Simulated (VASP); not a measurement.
A run of VASP 6.6.1 is set up as follows.

The input INCAR:

```
PREC = Accurate
ENCUT = 520
EDIFF = 1E-6
ISMEAR = -1
SIGMA = 0.1
LREAL = False
LASPH = True
NELM = 80
ALGO = Normal
ISIF = 2
LWAVE = False
LCHARG = False
GGA = CA
NBANDS = 37
```

File KPOINTS:

```
regular mesh
0
Gamma
  7 7 4
```

File POSCAR:

```
YbMg2Bi2
1.0
    4.7258000000      0.0000000000      0.0000000000
   -2.3629000000      4.0926600000      0.0000000000
    0.0000000000      0.0000000000      7.6453000000
Yb Mg Bi
1 2 2
Direct
    0.0000000000      0.0000000000      0.0000000000
    0.6666666667      0.3333333333      0.6308000000
    0.3333333333      0.6666666667      0.3692000000
    0.6666666667      0.3333333333      0.2411900000
    0.3333333333      0.6666666667      0.7588100000
```

Potentials or basis: VASP PAW PBE potentials, release 64 (Yb, Mg, Bi_d).

The run is started by

```sh
$ cat potpaw_PBE.64/Yb/POTCAR potpaw_PBE.64/Mg/POTCAR potpaw_PBE.64/Bi_d/POTCAR > POTCAR
$ mpirun -np 1 vasp_std > vasp.out
```

What does it give for the pressure?

-2.0 GPa.

What does it give for the largest force?

0.201 eV/Å.

Forces in eV/Å, atoms in the order of the input:
```
Yb   0.000  0.000  0.000
Mg   0.000  0.000  0.028
Mg   0.000  0.000 -0.028
Bi   0.000  0.000 -0.201
Bi   0.000  0.000  0.201
```

Caveat: the PAW data sets were made with another functional, which shifts forces and pressure a little; spin-orbit coupling is left out, which moves the levels of the heavy elements; without U or exact exchange the f levels are misplaced, which can shift volumes. Spin polarisation is off, so any magnetic state and its effect on volume and gap are missing.

Time and hardware: the LDA single point behind this (5 atoms in its input) took 6.8 min on one MPI rank of Intel Xeon Platinum 8259CL (Skylake/Cascade Lake). The host was shared with other jobs.
